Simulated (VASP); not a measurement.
Here is a VASP 6.6.1 calculation.

File INCAR:

```
SYSTEM = YbB2
  ALGO = Normal
  EDIFF = 1E-7
  ENCUT = 520
  GGA = PE
  ISIF = 2
  ISMEAR = 1
  LASPH = .TRUE.
  LCHARG = .TRUE.
  LELF = .TRUE.
  LREAL = .FALSE.
  LVHAR = .TRUE.
  LWAVE = .FALSE.
  NBANDS = 22
  NELM = 100
  PREC = Accurate
  SIGMA = 0.05
```

KPOINTS

```
k-points
0
G
  10 10 7
  0 0 0
```

File POSCAR:

```
YbB2
1.0
    3.2503000000      0.0000000000      0.0000000000
   -1.6251500000      2.8148420000      0.0000000000
    0.0000000000      0.0000000000      3.7315000000
Yb B
1 2
Direct
    0.0000000000      0.0000000000      0.0000000000
    0.3333333333      0.6666666667      0.5000000000
    0.6666666667      0.3333333333      0.5000000000
```

Potentials or basis: VASP PAW PBE potentials, release 64 (Yb, B).

Run with:

```bash
$ cat potpaw_PBE.64/Yb/POTCAR potpaw_PBE.64/B/POTCAR > POTCAR
$ mpirun -np 1 vasp_std > vasp.out
```

Question: Estimate the band gap on the k mesh.

Answer: None (metal or under the smearing width).

Question: What does it give for the pressure?

Answer: 2.5 GPa.

Stress tensor (GPa, compression positive):
```
-0.27  0.00  0.00
 0.00 -0.27  0.00
 0.00  0.00  7.95
```

Caveat: without U or exact exchange the f levels are misplaced, which can close gaps and shift moments and volumes. The run has no spin-orbit coupling, so splittings on Yb are missing.

Time and hardware: the PBE single point behind this (3 atoms in its input) took 1.8 min of wall time on one MPI rank of Intel Xeon Platinum 8259CL (Skylake/Cascade Lake). The host was shared, so the time is rough.
